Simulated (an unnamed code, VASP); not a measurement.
**AlPt3C in two plane-wave programs**

Wanted: the spread between two codes on one cell, functional and k mesh. The cell is taken from a series of runs on this material, whose earlier steps may have relaxed, scaled, displaced or heated it; both programs get it as it stands.

Method: plane waves, with VASP 6.6.1 beside it; PBEsol, in the unnamed code.

### Step 1. The starting structure

The structure is cubic, space group Pm-3m (No. 221). The conventional cell has a = 4.174 Å, b = 4.174 Å, c = 4.174 Å, α = 90.00°, β = 90.00°, γ = 90.00°. Nearest to Al lie 12 Pt at 2.95 Å. Nearest to Pt lie 2 C at 2.09 Å and 4 Al at 2.95 Å and 8 Pt at 2.95 Å. Nearest to C lie 6 Pt at 2.09 Å. Farther neighbours are not listed.

### Step 2. VASP: zone-centre phonons, PBEsol

Second derivatives magnify differences that forces hide, and they need a tight electronic threshold.

Lines of VASP's logs that name or quote its potential files are left out.

The input, INCAR:

```
SYSTEM = AlPt3C
PREC = Accurate
ENCUT = 600
EDIFF = 1E-08
NELM = 120
ISMEAR = 1
SIGMA = 0.2
LREAL = .FALSE.
ALGO = Normal
GGA = PS
NBANDS = 24
LASPH = .TRUE.
LORBIT = 11
LWAVE = .FALSE.
LCHARG = .FALSE.
ISIF = 2
IBRION = 8
GGA_COMPAT = .FALSE.
KPAR = 2
```

The input, POSCAR:

```
AlPt3C
1.0
    4.1736711869      0.0000000000      0.0000000000
    0.0000000000      4.1736711869      0.0000000000
    0.0000000000      0.0000000000      4.1736711869
Al Pt C
1 3 1
Direct
    0.0000000000      0.0000000000      0.0000000000
    0.0000000000      0.5000000000      0.5000000000
    0.5000000000      0.0000000000      0.5000000000
    0.5000000000      0.5000000000      0.0000000000
    0.5000000000      0.5000000000      0.5000000000
```

The input, KPOINTS:

```
Automatic mesh
0
Gamma
8 8 8
0 0 0
```

PAW data sets: Al, Pt and C (PBE family, release 64).

Launch:

```sh
$ mpirun -np 2 vasp_std
```

Numbers of over 12 decimals in the logs are rounded to 6 here.

Log:

```text
[banner, memory and clock lines left out]
running    2 mpi-ranks, on    1 nodes
 distrk:  each k-point on    1 cores,    2 groups
 distr:  one band on    1 cores,    1 groups

 POSCAR found type information on POSCAR AlPtC
 POSCAR found :  3 types and       5 ions
|                                                                             |
|               ----> ADVICE to this user running VASP <----                  |
|                                                                             |
|     You enforced a specific xc type in the INCAR file but a different       |
|     [... a line on the potential file left out ...]
|     I HOPE YOU KNOW WHAT YOU ARE DOING!                                     |
|                                                                             |

 LDA part: xc-table for (Slater+PW92), standard interpolation
 POSCAR, INCAR and KPOINTS ok, starting setup
 FFT: planning ... GRIDC
 FFT: planning ... GRID_SOFT
 FFT: planning ... GRID
 WAVECAR not read
 entering main loop
       N       E                     dE             d eps       ncg     rms          rms(c)
DAV:   1     0.214593553783E+03    0.21459E+03   -0.19349E+04  1680   0.157E+03
DAV:   2    -0.264322529978E+02   -0.24103E+03   -0.23094E+03  1976   0.308E+02
DAV:   3    -0.358453496125E+02   -0.94131E+01   -0.92402E+01  2072   0.585E+01
DAV:   4    -0.359777012054E+02   -0.13235E+00   -0.13211E+00  1872   0.768E+00
DAV:   5    -0.359798866219E+02   -0.21854E-02   -0.21852E-02  2112   0.935E-01    0.289E+01
DAV:   6    -0.339187219614E+02    0.20612E+01   -0.11784E+01  1976   0.220E+01    0.131E+01
DAV:   7    -0.337045662810E+02    0.21416E+00   -0.10416E+00  1912   0.663E+00    0.836E+00
DAV:   8    -0.336567470816E+02    0.47819E-01   -0.15136E-01  1984   0.231E+00    0.515E-01
DAV:   9    -0.336507030951E+02    0.60440E-02   -0.23635E-02  2000   0.856E-01    0.235E-01
DAV:  10    -0.336506253412E+02    0.77754E-04   -0.22488E-03  1960   0.299E-01    0.685E-02
DAV:  11    -0.336505623336E+02    0.63008E-04   -0.19559E-04  2032   0.910E-02    0.155E-02
DAV:  12    -0.336505633081E+02   -0.97458E-06   -0.17393E-05  1872   0.251E-02    0.945E-03
DAV:  13    -0.336505630615E+02    0.24660E-06   -0.27270E-06  1944   0.825E-03    0.537E-03
DAV:  14    -0.336505629944E+02    0.67194E-07   -0.38647E-07  1872   0.388E-03    0.185E-03
DAV:  15    -0.336505629202E+02    0.74151E-07   -0.60532E-08  1760   0.122E-03    0.722E-04
DAV:  16    -0.336505629028E+02    0.17380E-07   -0.27086E-08  1656   0.804E-04    0.118E-04
DAV:  17    -0.336505629010E+02    0.18645E-08   -0.78202E-10   944   0.168E-04
   1 F= -.33650563E+02 E0= -.33649129E+02  d E =-.430245E-02
 Linear response reoptimize wavefunctions to high precision
DAV:   1    -0.336505628977E+02    0.32373E-08   -0.17367E-10   976   0.706E-05
DAV:   2    -0.336505628978E+02   -0.90949E-10   -0.45476E-11   904   0.324E-05
 Linear response DOF=           4
 Linear response progress:
  Degree of freedom:   1/  4
       N       E                     dE             d eps       ncg     rms          rms(c)
RMM:   1    -0.745893798125E-02   -0.74589E-02    0.11255E-03  8393   0.441E-01
RMM:   2    -0.681128166707E-02    0.64766E-03   -0.27216E-04  5578   0.838E-02    0.479E-02
RMM:   3    -0.675407052270E-02    0.57211E-04   -0.21151E-04  5580   0.617E-02    0.232E-02
RMM:   4    -0.675595594271E-02   -0.18854E-05   -0.43685E-05  5617   0.272E-02    0.920E-03
RMM:   5    -0.674430917777E-02    0.11647E-04   -0.29815E-06  5655   0.926E-03    0.190E-03
RMM:   6    -0.674305950009E-02    0.12497E-05   -0.45656E-07  5660   0.315E-03    0.590E-04
RMM:   7    -0.674152888986E-02    0.15306E-05   -0.37725E-08  5767   0.823E-04    0.277E-04
RMM:   8    -0.674042613542E-02    0.11028E-05   -0.75824E-09  5781   0.560E-04    0.108E-04
RMM:   9    -0.674064277381E-02   -0.21664E-06    0.14500E-09  5717   0.217E-04    0.205E-05
RMM:  10    -0.674068014822E-02   -0.37374E-07    0.20536E-09  5984   0.507E-05    0.979E-06
RMM:  11    -0.674069633771E-02   -0.16189E-07    0.11312E-08  5819   0.174E-05    0.287E-06
RMM:  12    -0.674070471107E-02   -0.83734E-08    0.15059E-09  5640   0.497E-06    0.759E-07
 first order change of Fermi-energy   0.10122E-04
 force on displaced ion       1 direction 1 :   0.089  -0.000   0.000
 Linear response progress:
  Degree of freedom:   2/  4
       N       E                     dE             d eps       ncg     rms          rms(c)
RMM:   1    -0.269892550989E+00   -0.26989E+00   -0.29642E-01  6511   0.305E+00
RMM:   2    -0.256949027425E+00    0.12944E-01   -0.11352E-02  5452   0.552E-01    0.141E-01
RMM:   3    -0.257113001269E+00   -0.16397E-03   -0.22936E-04  5728   0.779E-02    0.821E-02
RMM:   4    -0.257270131783E+00   -0.15713E-03   -0.62755E-05  5671   0.421E-02    0.137E-02
RMM:   5    -0.257304626672E+00   -0.34495E-04   -0.18592E-06  5833   0.893E-03    0.550E-03
RMM:   6    -0.257312175508E+00   -0.75488E-05   -0.15789E-06  5775   0.403E-03    0.297E-03
RMM:   7    -0.257324092063E+00   -0.11917E-04   -0.64863E-08  5714   0.248E-03    0.230E-04
RMM:   8    -0.257324747416E+00   -0.65535E-06    0.14828E-08  5896   0.525E-04    0.117E-04
RMM:   9    -0.257325009283E+00   -0.26187E-06   -0.29446E-08  5969   0.103E-04    0.323E-05
RMM:  10    -0.257325028855E+00   -0.19572E-07   -0.23039E-09  5976   0.364E-05    0.125E-05
RMM:  11    -0.257325037495E+00   -0.86394E-08   -0.42964E-08  6066   0.166E-05    0.348E-06
 first order change of Fermi-energy   0.76579E-03
 force on displaced ion       2 direction 1 : -13.625  -0.000   0.000
 Linear response progress:
  Degree of freedom:   3/  4
       N       E                     dE             d eps       ncg     rms          rms(c)
RMM:   1    -0.268076858732E+00   -0.26808E+00   -0.28350E-01 10444   0.300E+00
RMM:   2    -0.262459706593E+00    0.56172E-02   -0.72351E-03  9047   0.439E-01    0.143E-01
RMM:   3    -0.262622383571E+00   -0.16268E-03   -0.30577E-04  9273   0.892E-02    0.799E-02
RMM:   4    -0.263171791800E+00   -0.54941E-03   -0.33088E-04  9282   0.903E-02    0.132E-02
RMM:   5    -0.263130249790E+00    0.41542E-04   -0.19500E-05  9258   0.235E-02    0.499E-03
RMM:   6    -0.263132624497E+00   -0.23747E-05   -0.13862E-06  9581   0.514E-03    0.203E-03
RMM:   7    -0.263130472860E+00    0.21516E-05   -0.68099E-07  9181   0.427E-03    0.147E-03
RMM:   8    -0.263111485177E+00    0.18988E-04   -0.10427E-07  9404   0.137E-03    0.204E-04
RMM:   9    -0.263108826579E+00    0.26586E-05    0.21593E-09  9933   0.247E-04    0.671E-05
RMM:  10    -0.263108216052E+00    0.61053E-06   -0.61509E-08  9955   0.566E-05    0.369E-05
RMM:  11    -0.263107764014E+00    0.45204E-06   -0.84397E-08  9785   0.409E-05    0.765E-06
RMM:  12    -0.263107774758E+00   -0.10744E-07   -0.56932E-08  9915   0.200E-05    0.324E-06
RMM:  13    -0.263107788085E+00   -0.13327E-07   -0.22189E-08  9703   0.671E-06    0.123E-06
RMM:  14    -0.263107801224E+00   -0.13139E-07   -0.51011E-09  7451   0.238E-06    0.376E-07
RMM:  15    -0.263107797665E+00    0.35594E-08   -0.27895E-10  3323   0.146E-06    0.191E-07
 first order change of Fermi-energy  -0.69800E-04
 force on displaced ion       2 direction 2 :   0.000   3.243   0.000
 Linear response progress:
  Degree of freedom:   4/  4
       N       E                     dE             d eps       ncg     rms          rms(c)
RMM:   1    -0.123368974146E+00   -0.12337E+00    0.10245E-01  7721   0.173E+00
RMM:   2    -0.120813875228E+00    0.25551E-02   -0.48984E-03  5494   0.357E-01    0.150E-01
RMM:   3    -0.121005576052E+00   -0.19170E-03   -0.11251E-03  5517   0.157E-01    0.719E-02
RMM:   4    -0.121411600430E+00   -0.40602E-03   -0.30056E-04  5525   0.792E-02    0.222E-02
RMM:   5    -0.121472570537E+00   -0.60970E-04   -0.12835E-05  5692   0.188E-02    0.586E-03
RMM:   6    -0.121482257457E+00   -0.96869E-05   -0.31582E-06  5747   0.516E-03    0.252E-03
RMM:   7    -0.121479252693E+00    0.30048E-05    0.11737E-06  5754   0.219E-03    0.657E-04
RMM:   8    -0.121473698335E+00    0.55544E-05   -0.15960E-08  5585   0.900E-04    0.220E-04
RMM:   9    -0.121474282497E+00   -0.58416E-06   -0.43709E-08  5848   0.341E-04    0.402E-05
RMM:  10    -0.121474425585E+00   -0.14309E-06    0.15782E-07  6078   0.759E-05    0.199E-05
RMM:  11    -0.121474412487E+00    0.13099E-07   -0.25160E-08  5872   0.331E-05    0.350E-06
RMM:  12    -0.121474415905E+00   -0.34179E-08   -0.26483E-10  5899   0.762E-06    0.822E-07
 first order change of Fermi-energy   0.14942E-04
 force on displaced ion       5 direction 1 :  -6.427   0.000  -0.000
 Linear response finished
```

From OUTCAR (step 2):

```text
ion  position               nearest neighbor table
   1  0.000  0.000  0.000-   2 2.95   3 2.95   4 2.95   2 2.95   3 2.95   2 2.95   4 2.95   2 2.95
                             3 2.95   4 2.95   3 2.95   4 2.95
   2  0.000  0.500  0.500-   5 2.09   5 2.09   4 2.95   1 2.95   1 2.95   4 2.95   1 2.95   3 2.95
                             1 2.95   3 2.95   4 2.95   3 2.95   4 2.95   3 2.95
   3  0.500  0.000  0.500-   5 2.09   5 2.09   4 2.95   1 2.95   1 2.95   4 2.95   2 2.95   4 2.95
                             2 2.95   4 2.95   1 2.95   2 2.95   1 2.95   2 2.95
   4  0.500  0.500  0.000-   5 2.09   5 2.09   3 2.95   1 2.95   2 2.95   3 2.95   2 2.95   1 2.95
                             3 2.95   3 2.95   1 2.95   2 2.95   2 2.95   1 2.95
   5  0.500  0.500  0.500-   2 2.09   3 2.09   4 2.09   4 2.09   3 2.09   2 2.09

  LATTYP: Found a simple cubic cell.
 ALAT       =     4.1736711869

 Subroutine GETGRP returns: Found 48 space group operations
 (whereof 48 operations were pure point group operations)

The static configuration has the point symmetry O_h .

 Found     35 irreducible k-points:

   k-points           NKPTS =     35   k-points in BZ     NKDIM =     35   number of bands    NBANDS=     24

   dimension x,y,z NGX =    36 NGY =   36 NGZ =   36
   dimension x,y,z NGXF=    72 NGYF=   72 NGZF=   72

   ENCUT  =  600.0 eV  44.10 Ry    6.64 a.u.   8.34  8.34  8.34*2*pi/ulx,y,z

   NELECT =      37.0000    total number of electrons

 k-points in reciprocal lattice and weights: Automatic mesh
   0.00000000  0.00000000  0.00000000       0.002
   0.12500000  0.00000000  0.00000000       0.012
   0.25000000  0.00000000  0.00000000       0.012
   0.37500000  0.00000000  0.00000000       0.012
   0.50000000  0.00000000  0.00000000       0.006
   0.12500000  0.12500000  0.00000000       0.023
   0.25000000  0.12500000  0.00000000       0.047
   0.37500000  0.12500000  0.00000000       0.047
   0.50000000  0.12500000  0.00000000       0.023
[...]
0.50000000  0.50000000  0.37500000       0.012
   0.50000000  0.50000000  0.50000000       0.002

 average (electrostatic) potential at core
       1 -71.8656       2 -64.4699       3 -64.4699       4 -64.4699       5 -46.9283

 POSITION                                       TOTAL-FORCE (eV/Angst)
 -----------------------------------------------------------------------------------
      0.00000      0.00000      0.00000         0.000000      0.000000      0.000000
      0.00000      2.08684      2.08684         0.000000      0.000000      0.000000
      2.08684      0.00000      2.08684         0.000000      0.000000      0.000000
      2.08684      2.08684      0.00000         0.000000      0.000000      0.000000
      2.08684      2.08684      2.08684         0.000000      0.000000      0.000000
 -----------------------------------------------------------------------------------
    total drift:                                0.000000      0.000000      0.000000

 Eigenvectors and eigenvalues of the dynamical matrix
 ----------------------------------------------------

   1 f  =   12.249334 THz    76.964833 2PiTHz  408.593786 cm-1    50.659150 meV
             X         Y         Z           dx          dy          dz
      0.000000  0.000000  0.000000    -0.000000    0.000000   -0.074360
      0.000000  2.086836  2.086836    -0.000000   -0.000000    0.065442
      2.086836  0.000000  2.086836     0.000000    0.000000    0.065442
      2.086836  2.086836  0.000000     0.000000   -0.000000   -0.335102
      2.086836  2.086836  2.086836     0.000000   -0.000000    0.934672

   2 f  =   12.249334 THz    76.964833 2PiTHz  408.593786 cm-1    50.659150 meV
             X         Y         Z           dx          dy          dz
      0.000000  0.000000  0.000000     0.064503    0.036997   -0.000000
      0.000000  2.086836  2.086836     0.290682   -0.032560   -0.000000
      2.086836  0.000000  2.086836    -0.056767    0.166724    0.000000
      2.086836  2.086836  0.000000    -0.056767   -0.032560   -0.000000
      2.086836  2.086836  2.086836    -0.810776   -0.465031   -0.000000

   3 f  =   12.249334 THz    76.964833 2PiTHz  408.593786 cm-1    50.659150 meV
             X         Y         Z           dx          dy          dz
      0.000000  0.000000  0.000000     0.036997   -0.064503   -0.000000
      0.000000  2.086836  2.086836     0.166724    0.056767    0.000000
      2.086836  0.000000  2.086836    -0.032560   -0.290682    0.000000
      2.086836  2.086836  0.000000    -0.032560    0.056767   -0.000000
      2.086836  2.086836  2.086836    -0.465031    0.810776    0.000000

   4 f  =    1.866344 THz    11.726582 2PiTHz   62.254520 cm-1     7.718573 meV
             X         Y         Z           dx          dy          dz
      0.000000  0.000000  0.000000    -0.556131   -0.362220   -0.160897
      0.000000  2.086836  2.086836     0.515324   -0.113843   -0.050569
      2.086836  0.000000  2.086836    -0.174788    0.335642   -0.050569
      2.086836  2.086836  0.000000    -0.174788   -0.113843    0.149091
      2.086836  2.086836  2.086836     0.164987    0.107460    0.047733

   5 f  =    1.866344 THz    11.726582 2PiTHz   62.254520 cm-1     7.718573 meV
             X         Y         Z           dx          dy          dz
      0.000000  0.000000  0.000000     0.375673   -0.570103   -0.015046
      0.000000  2.086836  2.086836    -0.348107   -0.179179   -0.004729
      2.086836  0.000000  2.086836     0.118071    0.528271   -0.004729
      2.086836  2.086836  0.000000     0.118071   -0.179179    0.013942
      2.086836  2.086836  2.086836    -0.111451    0.169132    0.004464

   6 f  =    1.866344 THz    11.726582 2PiTHz   62.254520 cm-1     7.718573 meV
             X         Y         Z           dx          dy          dz
      0.000000  0.000000  0.000000     0.126338    0.100762   -0.663520
      0.000000  2.086836  2.086836    -0.117068    0.031669   -0.208540
      2.086836  0.000000  2.086836     0.039707   -0.093369   -0.208540
      2.086836  2.086836  0.000000     0.039707    0.031669    0.614833
      2.086836  2.086836  2.086836    -0.037481   -0.029893    0.196847

   7 f/i=    0.000128 THz     0.000803 2PiTHz    0.004262 cm-1     0.000528 meV
             X         Y         Z           dx          dy          dz
      0.000000  0.000000  0.000000     0.001277   -0.003213    0.207907
      0.000000  2.086836  2.086836     0.003435   -0.008636    0.558877
      2.086836  0.000000  2.086836     0.003433   -0.008639    0.558877
      2.086836  2.086836  0.000000     0.003433   -0.008636    0.559078
      2.086836  2.086836  2.086836     0.000852   -0.002144    0.138723

   8 f/i=    0.000128 THz     0.000803 2PiTHz    0.004262 cm-1     0.000528 meV
             X         Y         Z           dx          dy          dz
      0.000000  0.000000  0.000000     0.186078    0.092801    0.000291
      0.000000  2.086836  2.086836     0.500379    0.249459    0.000782
      2.086836  0.000000  2.086836     0.500199    0.249549    0.000782
      2.086836  2.086836  0.000000     0.500199    0.249459    0.000782
      2.086836  2.086836  2.086836     0.124158    0.061920    0.000194

   9 f/i=    0.000128 THz     0.000803 2PiTHz    0.004262 cm-1     0.000528 meV
             X         Y         Z           dx          dy          dz
      0.000000  0.000000  0.000000    -0.092793    0.186051    0.003445
      0.000000  2.086836  2.086836    -0.249526    0.500125    0.009261
      2.086836  0.000000  2.086836    -0.249437    0.500305    0.009261
      2.086836  2.086836  0.000000    -0.249437    0.500125    0.009264
      2.086836  2.086836  2.086836    -0.061914    0.124139    0.002299

  10 f/i=    2.594000 THz    16.298581 2PiTHz   86.526518 cm-1    10.727916 meV
             X         Y         Z           dx          dy          dz
      0.000000  0.000000  0.000000    -0.349072   -0.058978   -0.599608
      0.000000  2.086836  2.086836    -0.209479    0.031376    0.318983
      2.086836  0.000000  2.086836     0.185701   -0.035393    0.318983
      2.086836  2.086836  0.000000     0.185701    0.031376   -0.359827
      2.086836  2.086836  2.086836    -0.128879   -0.021775   -0.221378

  11 f/i=    2.594000 THz    16.298581 2PiTHz   86.526518 cm-1    10.727916 meV
             X         Y         Z           dx          dy          dz
      0.000000  0.000000  0.000000    -0.115413    0.686687   -0.000354
      0.000000  2.086836  2.086836    -0.069260   -0.365307    0.000188
      2.086836  0.000000  2.086836     0.061398    0.412083    0.000188
      2.086836  2.086836  0.000000     0.061398   -0.365307   -0.000212
      2.086836  2.086836  2.086836    -0.042611    0.253527   -0.000131

  12 f/i=    2.594000 THz    16.298581 2PiTHz   86.526518 cm-1    10.727916 meV
             X         Y         Z           dx          dy          dz
      0.000000  0.000000  0.000000     0.591345    0.099207   -0.354019
      0.000000  2.086836  2.086836     0.354868   -0.052776    0.188333
      2.086836  0.000000  2.086836    -0.314586    0.059534    0.188333
      2.086836  2.086836  0.000000    -0.314586   -0.052776   -0.212448
      2.086836  2.086836  2.086836     0.218327    0.036627   -0.130705

  13 f/i=    2.807860 THz    17.642304 2PiTHz   93.660123 cm-1    11.612370 meV
             X         Y         Z           dx          dy          dz
      0.000000  0.000000  0.000000     0.000000   -0.000000   -0.000000
      0.000000  2.086836  2.086836     0.000000   -0.376887   -0.560017
      2.086836  0.000000  2.086836    -0.210564   -0.000000    0.560017
      2.086836  2.086836  0.000000     0.210564    0.376887    0.000000
      2.086836  2.086836  2.086836     0.000000   -0.000000   -0.000000

  14 f/i=    2.807860 THz    17.642304 2PiTHz   93.660123 cm-1    11.612370 meV
             X         Y         Z           dx          dy          dz
      0.000000  0.000000  0.000000     0.000000   -0.000000   -0.000000
      0.000000  2.086836  2.086836     0.000000    0.556333   -0.236477
      2.086836  0.000000  2.086836    -0.366841   -0.000000    0.236477
      2.086836  2.086836  0.000000     0.366841   -0.556333   -0.000000
      2.086836  2.086836  2.086836     0.000000   -0.000000    0.000000

  15 f/i=    2.807860 THz    17.642304 2PiTHz   93.660123 cm-1    11.612370 meV
             X         Y         Z           dx          dy          dz
      0.000000  0.000000  0.000000     0.000000    0.000000   -0.000000
      0.000000  2.086836  2.086836     0.000000    0.220113   -0.361192
      2.086836  0.000000  2.086836     0.566648    0.000000    0.361192
      2.086836  2.086836  0.000000    -0.566648   -0.220113   -0.000000
      2.086836  2.086836  2.086836     0.000000    0.000000    0.000000

 ELASTIC MODULI CONTR FROM IONIC RELAXATION (kBar)
 Direction    XX          YY          ZZ          XY          YZ          ZX
 --------------------------------------------------------------------------------
 XX           0.0000      0.0000      0.0000      0.0000      0.0000      0.0000
 YY           0.0000      0.0000      0.0000      0.0000      0.0000      0.0000
 ZZ           0.0000      0.0000      0.0000      0.0000      0.0000      0.0000
 XY           0.0000      0.0000      0.0000      0.0000      0.0000      0.0000
 YZ           0.0000      0.0000      0.0000      0.0000      0.0000      0.0000
 ZX           0.0000      0.0000      0.0000      0.0000      0.0000      0.0000
 --------------------------------------------------------------------------------
```

(Continued in part 2 of 2.)

[Lines on the potential files, build, host, timing and source positions are cut from VASP's logs without a mark.]

[Logs are printed without paths, hosts, clocks, repeated set-up lines and the standing remarks that a program may print on its own settings, such as how far it seeks lower states.]

[Hosts, paths, dates, database ids (printed as entryN), source tags and the programs' standing remarks are cut or masked in the printed files.]

[VASP runs that did not converge can be left out without a line of their own.]
